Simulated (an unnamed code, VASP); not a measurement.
# Ca4IrO6: VASP beside the unnamed code

One calculation is typed for both programs; each brings its own data sets. How far apart do they land? The cell is taken from a series of runs on this material, whose earlier steps may have relaxed, scaled, displaced or heated it; both programs get it as it stands.

Program: the unnamed code. Level of theory: plane waves, with VASP 6.6.1 beside it; PBEsol. Results are calculated unless marked as measured.

**1. The starting structure**

Symmetry: R-3c, No. 167, trigonal system. Conventional cell: a = 9.303 Å, b = 9.303 Å, c = 11.086 Å, α = 90.00°, β = 90.00°, γ = 120.00°. Ca has 8 O at 2.37 to 2.70 Å nearest. Ca has 6 O at 2.26 Å nearest. Nearest to Ir lie 6 O at 2.02 Å. Nearest to O lie 1 Ir at 2.02 Å and 5 Ca at 2.26 to 2.70 Å. Farther neighbours and most contacts between anions are not listed.

**2. The unnamed code: relaxation of cell and atoms, PBEsol**

The unnamed code runs on its PAW soft_1 files.

The relaxed volume is the usual yardstick between codes: in a stiff, nearly cubic crystal its relative difference is about their pressure difference at one cell divided by the bulk modulus.

File input.yaml:

```yaml
crystal:
  lattice:
    - [4.6515, 2.6855447771, 3.6954666667]
    - [-4.6515, 2.6855447771, 3.6954666667]
    - [0.0, -5.3710895543, 3.6954666667]
  atoms:
    - { symbol: Ca, position: [0.88793, 0.61207, 0.25] }
    - { symbol: Ca, position: [0.25, 0.88793, 0.61207] }
    - { symbol: Ca, position: [0.61207, 0.25, 0.88793] }
    - { symbol: Ca, position: [0.11207, 0.38793, 0.75] }
    - { symbol: Ca, position: [0.75, 0.11207, 0.38793] }
    - { symbol: Ca, position: [0.38793, 0.75, 0.11207] }
    - { symbol: Ca, position: [0.25, 0.25, 0.25] }
    - { symbol: Ca, position: [0.75, 0.75, 0.75] }
    - { symbol: Ir, position: [0.0, 0.0, 0.0] }
    - { symbol: Ir, position: [0.5, 0.5, 0.5] }
    - { symbol: O, position: [0.9493, 0.2954, 0.0796] }
    - { symbol: O, position: [0.0796, 0.9493, 0.2954] }
    - { symbol: O, position: [0.2954, 0.0796, 0.9493] }
    - { symbol: O, position: [0.4204, 0.2046, 0.5507] }
    - { symbol: O, position: [0.2046, 0.5507, 0.4204] }
    - { symbol: O, position: [0.5507, 0.4204, 0.2046] }
    - { symbol: O, position: [0.0507, 0.7046, 0.9204] }
    - { symbol: O, position: [0.9204, 0.0507, 0.7046] }
    - { symbol: O, position: [0.7046, 0.9204, 0.0507] }
    - { symbol: O, position: [0.5796, 0.7954, 0.4493] }
    - { symbol: O, position: [0.7954, 0.4493, 0.5796] }
    - { symbol: O, position: [0.4493, 0.5796, 0.7954] }
kpoints:
  mp_grid: { grid: [4, 4, 4] }
scf:
  occupations: { method: fermi_dirac, width: 0.05 }
hamiltonian:
  xc: pbesol
  pseudopotentials: { kind: paw, paw: { folder: soft_1 }, xc_functional: pbe }
relax:
  f_tol: 0.01
  max_steps: 60
  cell: { stress_tol: 0.02 }
output:
  forces: true
  stress: true
  write_density: true
  write_potential: true
  elf: true
  volumetric_format: npy
```

Launch:

```
$ dft run input.yaml --threads 4 --pin off --max-ram 16384MiB --backend cpu --events-out ev --progress --plain --runs-dir out
```

Numbers of over 12 decimals in the logs are rounded to 6 here.

What it wrote:

```text
Engine: dft, aarch64-unknown-linux-gnu
Pseudopotentials: kind: paw
Pseudopotential: Ca, paw, valence charge 10, recommended cutoff 420 eV (normal), soft_1/Ca.paw
Pseudopotential: Ir, paw, valence charge 17, recommended cutoff 420 eV (normal), soft_1/Ir.paw
Pseudopotential: O, paw, valence charge 6, recommended cutoff 420 eV (normal), soft_1/O.paw
Functional definition: PBEsol
  exchange = pbesol_x
  correlation = pbesol_c
Crystal: 22 atoms, lattice volume = 276.978 Å³
Basis set: ecut = 420 eV, 5383 PW (Γ), exchange–correlation on 90×90×90 points (8 copies of the dense FFT grid, shifted against one another)
Bands: 115, of which v1, the nominal top of the filled ones, is band 93 counted from 1 (92 counted from 0)
Symmetry: 12 space group operations
Space group: R-3c (ITA 167), of the structure as read, at distance tolerance 6.5e-5 Å
k-points: 13 of 64
Non-local potential: Ca, projectors of the file, l = 0: 3, l = 1: 2, l = 2: 2
Non-local potential: Ir, projectors of the file, l = 0: 3, l = 1: 2, l = 2: 2, l = 3: 1
Non-local potential: O, projectors of the file, l = 0: 2, l = 1: 2, l = 2: 1
PAW form: soft (Blöchl's): semilocal exchange-correlation on the pseudo side does not see the compensation charge
PAW frozen core: Ca, regenerated for the run's functional, and the local potential with it (the file was generated under x = pbe(κ = 0.804, μ = 0.219515), c = pbe(β = 0.066725))
PAW frozen core: Ir, regenerated for the run's functional, and the local potential with it (the file was generated under x = pbe(κ = 0.804, μ = 0.219515), c = pbe(β = 0.066725))
PAW frozen core: O, regenerated for the run's functional, and the local potential with it (the file was generated under x = pbe(κ = 0.804, μ = 0.219515), c = pbe(β = 0.066725))
PAW one-centre angular grid: Ca, 110 points (default); XC on 64 Gauss nodes
PAW one-centre angular grid: Ir, 590 points (default); XC on 64 Gauss nodes
PAW one-centre angular grid: O, 110 points (default); XC on 64 Gauss nodes
Initial density: superposition of atomic densities (chi_scale 0.1, normalization cell, long waves kept (reshape's long-wave potential 0.02 eV rms))
Initial wavefunctions: pseudopotential atomic-orbital guess
Functional: x = pbesol(κ = 0.804, μ = 0.123457), c = pbesol(β = 0.046)
SCF iter   1: F=—  HF=-44715.997303 eV  |F-HF|=—  |Δ(HF+E_count)|=         —  Δρ=1.15e-1  dr2=5.51e1  ethr=3.10e-3  ⟨swp⟩=8.5  Hψ=7093  notcnv=0  defer=81
preconditioner: auto → Kerker (q_TF=auto, 2.553 Å⁻¹)  [metal: Δε(μ)=0.051 eV  Ē_g=14.971 eV  σ=0.050 eV  W_gap=0.24  n_scr=80 (ndim 8)  ℏωp=27.7 eV  f_vac=0.000  D(μ)=12.59/eV (n_scr^D=92)]
SCF iter   2: F=—  HF=-44706.353122 eV  |F-HF|=—  |Δ(HF+E_count)|=    9.64e0  Δρ=4.63e-2  dr2=1.10e1  ethr=3.10e-3  ⟨swp⟩=4.7  Hψ=3154  notcnv=0  defer=149
SCF iter   3: F=—  HF=-44704.365851 eV  |F-HF|=—  |Δ(HF+E_count)|=    1.99e0  Δρ=1.86e-2  dr2=1.98e0  ethr=3.10e-3  ⟨swp⟩=4.9  Hψ=2986  notcnv=0  defer=172
SCF iter   4: F=—  HF=-44703.930575 eV  |F-HF|=—  |Δ(HF+E_count)|=   4.35e-1  Δρ=4.40e-3  dr2=4.64e-2  ethr=1.06e-3  ⟨swp⟩=4.1  Hψ=2393  notcnv=0  defer=187
SCF iter   5: F=—  HF=-44703.938807 eV  |F-HF|=—  |Δ(HF+E_count)|=   8.23e-3  Δρ=1.01e-3  dr2=2.61e-3  ethr=2.49e-5  ⟨swp⟩=2.3  Hψ=2307  notcnv=0  defer=191
SCF iter   6: F=—  HF=-44703.940614 eV  |F-HF|=—  |Δ(HF+E_count)|=   1.81e-3  Δρ=3.59e-4  dr2=5.08e-4  ethr=1.41e-6  ⟨swp⟩=2.0  Hψ=1990  notcnv=0  defer=191
SCF iter   7: F=—  HF=-44703.940820 eV  |F-HF|=—  |Δ(HF+E_count)|=   2.06e-4  Δρ=1.28e-4  dr2=1.01e-4  ethr=2.73e-7  ⟨swp⟩=2.0  Hψ=1764  notcnv=0  defer=191
SCF iter   8: F=—  HF=-44703.940823 eV  |F-HF|=—  |Δ(HF+E_count)|=   3.53e-6  Δρ=4.54e-5  dr2=7.43e-6  ethr=5.43e-8  ⟨swp⟩=2.0  Hψ=1814  notcnv=0  defer=191
SCF iter   9: F=—  HF=-44703.940606 eV  |F-HF|=—  |Δ(HF+E_count)|=   2.17e-4  Δρ=9.65e-6  dr2=6.19e-7  ethr=4.00e-9  ⟨swp⟩=2.1  Hψ=1973  notcnv=0  defer=191
SCF iter  10: F=-44703.940606 eV  HF=-44703.940606 eV  |F-HF|=1.58e-8  |Δ(HF+E_count)|=   1.44e-8  Δρ=3.09e-6  dr2=5.19e-8  ethr=5.38e-11  ⟨swp⟩=7.8  Hψ=8175  notcnv=0
SCF 1 converged in 10 iterations: F = -44703.940606 eV  dr2 = 5.19e-8
  greatest PAW one-centre occupation: 1.000 electrons in one spin orbital (limit 2), on the Ir atom at site 9 (counted from 0), in its partial waves of l = 0
relax step   1: F+E_penalty+E_count = -44703.94060622 eV  Δ(F+E_penalty+E_count) = +0.000e0 eV  max|allowed force component| = 4.033e-1 eV/Å  Δτ_max = 0.0000 Å  P = -0.582 GPa  Ω = 276.978 Å³  (10 SCF iters, dr2 threshold 1.00e-7 eV, accepted)
Crystal: 22 atoms, lattice volume = 271.149 Å³
Basis set: ecut = 420 eV, 5317 PW (Γ), exchange–correlation on 90×90×90 points (8 copies of the dense FFT grid, shifted against one another)
Initial density: handed on by an earlier stage of this run
Initial wavefunctions: those handed on with the density
[...]
Entropy (-TS):   -0.115951 eV (-5.270 meV/atom)
Fermi energy:    10.911307 eV
--- Per-component energies (eV) ---
  E_band       = -1245.930700
  E_kinetic    = 5149.347257
  E_local      = -12697.176916  (includes V_loc(G=0)·N_el)
  E_nonlocal   = 1747.523092
  E_hartree    = 4547.541534
  E_xc         = -2332.803372
  E_vxc        = -2883.849825  (∫ρ·V_xc dr)
  E_paw        = -26887.755200  (= ΣΔE_a)
  E_vpaw       = -1656.867633  (= ΣTr[D̂ρ^β])
  E_aug_tail   = 0.010211  (compensation charges beyond the density's cutoff)
  E_ewald      = -14232.592455
  E_core_change = 1.904507  (= ΣΔE_core)
  E_smearing   = -0.115951  (= −TS)
  E_closure    = -0.000000  (closes the sum)
  Σ components = -44704.117292   (vs F -44704.117292, Δ=0.00e0)
--- Forces (eV/Å), atoms counted from 1 ---
  atom   1  Ca     0.00022374     0.00000000     0.00000000
  atom   2  Ca    -0.00011187     0.00019377     0.00000000
  atom   3  Ca    -0.00011187    -0.00019377    -0.00000000
  atom   4  Ca    -0.00022374    -0.00000000     0.00000000
  atom   5  Ca     0.00011187    -0.00019377    -0.00000000
  atom   6  Ca     0.00011187     0.00019377     0.00000000
  atom   7  Ca     0.00000000    -0.00000000     0.00000000
  atom   8  Ca    -0.00000000     0.00000000    -0.00000000
  atom   9  Ir    -0.00000000    -0.00000000     0.00000000
  atom  10  Ir     0.00000000     0.00000000     0.00000000
  atom  11  O     -0.00181565     0.00024490     0.00112766
  atom  12  O      0.00069574    -0.00169484     0.00112766
  atom  13  O      0.00111991     0.00144995     0.00112766
  atom  14  O      0.00111991    -0.00144995    -0.00112766
  atom  15  O     -0.00181565    -0.00024490    -0.00112766
  atom  16  O      0.00069574     0.00169484    -0.00112766
  atom  17  O      0.00181565    -0.00024490    -0.00112766
  atom  18  O     -0.00069574     0.00169484    -0.00112766
  atom  19  O     -0.00111991    -0.00144995    -0.00112766
  atom  20  O     -0.00111991     0.00144995     0.00112766
  atom  21  O      0.00181565     0.00024490     0.00112766
  atom  22  O     -0.00069574    -0.00169484     0.00112766
  max |Σ_I F_I| component: 7.16e-18 eV/Å
--- Stress (GPa, compression-positive) ---
        0.006637       0.000000      -0.000000
        0.000000       0.006637       0.000000
       -0.000000       0.000000       0.004119
  P = ⅓ Tr σ = 0.0058 GPa (0.058 kbar)
--- Band table (eV; the first three rows and the last of 13) ---
  k-point 0: bands = [... 89 lower, 10.3017, 10.3017, 10.8123, 10.8123, 11.0193, 13.8825, 13.8825, 14.0839, ... 18 higher]
  k-point 1: bands = [... 89 lower, 10.4176, 10.4603, 10.8057, 10.8208, 10.8670, 13.9029, 13.9407, 13.9556, ... 18 higher]
  k-point 2: bands = [... 89 lower, 10.5008, 10.5942, 10.5942, 10.8112, 10.8112, 13.9111, 13.9111, 14.1236, ... 18 higher]
  k-point 12: bands = [... 89 lower, 10.3854, 10.8538, 10.8538, 10.8538, 10.8538, 14.2711, 14.2711, 14.2711, ... 18 higher]
--- Relaxed structure (7 steps of the walk, 7 accepted, 2 SCFs on fresh bases) ---
  F+E_penalty+E_count = -44704.11729184 eV   max|allowed force component| = 1.816e-3 eV/Å   (the final SCF, on the basis selected at the relaxed cell)
  cell:  # Å, volume = 274.1617 Å³
    - [4.624184, 2.669774, 3.701230]
    - [-4.624184, 2.669774, 3.701230]
    - [0, -5.339547, 3.701230]
  atoms:
    - { symbol: Ca, position: [0.888316, 0.611684, 0.250000] }
    - { symbol: Ca, position: [0.250000, 0.888316, 0.611684] }
    - { symbol: Ca, position: [0.611684, 0.250000, 0.888316] }
    - { symbol: Ca, position: [0.111684, 0.388316, 0.750000] }
    - { symbol: Ca, position: [0.750000, 0.111684, 0.388316] }
    - { symbol: Ca, position: [0.388316, 0.75, 0.111684] }
    - { symbol: Ca, position: [0.25, 0.25, 0.250000] }
    - { symbol: Ca, position: [0.750000, 0.750000, 0.750000] }
    - { symbol: Ir, position: [0, -1.6138682710083012e-19, 1.229938311770311e-19] }
    - { symbol: Ir, position: [0.5, 0.5, 0.500000] }
    - { symbol: O, position: [0.943799, 0.296354, 0.073092] }
    - { symbol: O, position: [0.073092, 0.943799, 0.296354] }
    - { symbol: O, position: [0.296354, 0.073092, 0.943799] }
    - { symbol: O, position: [0.426908, 0.203646, 0.556201] }
    - { symbol: O, position: [0.203646, 0.556201, 0.426908] }
    - { symbol: O, position: [0.556201, 0.426908, 0.203646] }
    - { symbol: O, position: [0.056201, 0.703646, 0.926908] }
    - { symbol: O, position: [0.926908, 0.056201, 0.703646] }
    - { symbol: O, position: [0.703646, 0.926908, 0.056201] }
    - { symbol: O, position: [0.573092, 0.796354, 0.443799] }
    - { symbol: O, position: [0.796354, 0.443799, 0.573092] }
    - { symbol: O, position: [0.443799, 0.573092, 0.796354] }
```

The job ended after 61 s (4 threads of Arm Neoverse V2, shared host; peak memory 1.1 GiB).

Reading the cycles: dr2 is the Hartree energy of the density residual (eV), the measure of convergence; HF is the Harris–Foulkes estimate of the energy, which meets the free energy F at convergence.

(Continued in part 2 of 2.)

[Lines on the potential files, build, host, timing and source positions are cut from VASP's logs without a mark.]

[Logs are printed without paths, hosts, clocks, repeated set-up lines and the standing remarks that a program may print on its own settings, such as how far it seeks lower states.]

[Hosts, paths, dates, database ids (printed as entryN), source tags and the programs' standing remarks are cut or masked in the printed files.]

[VASP runs that did not converge can be left out without a line of their own.]
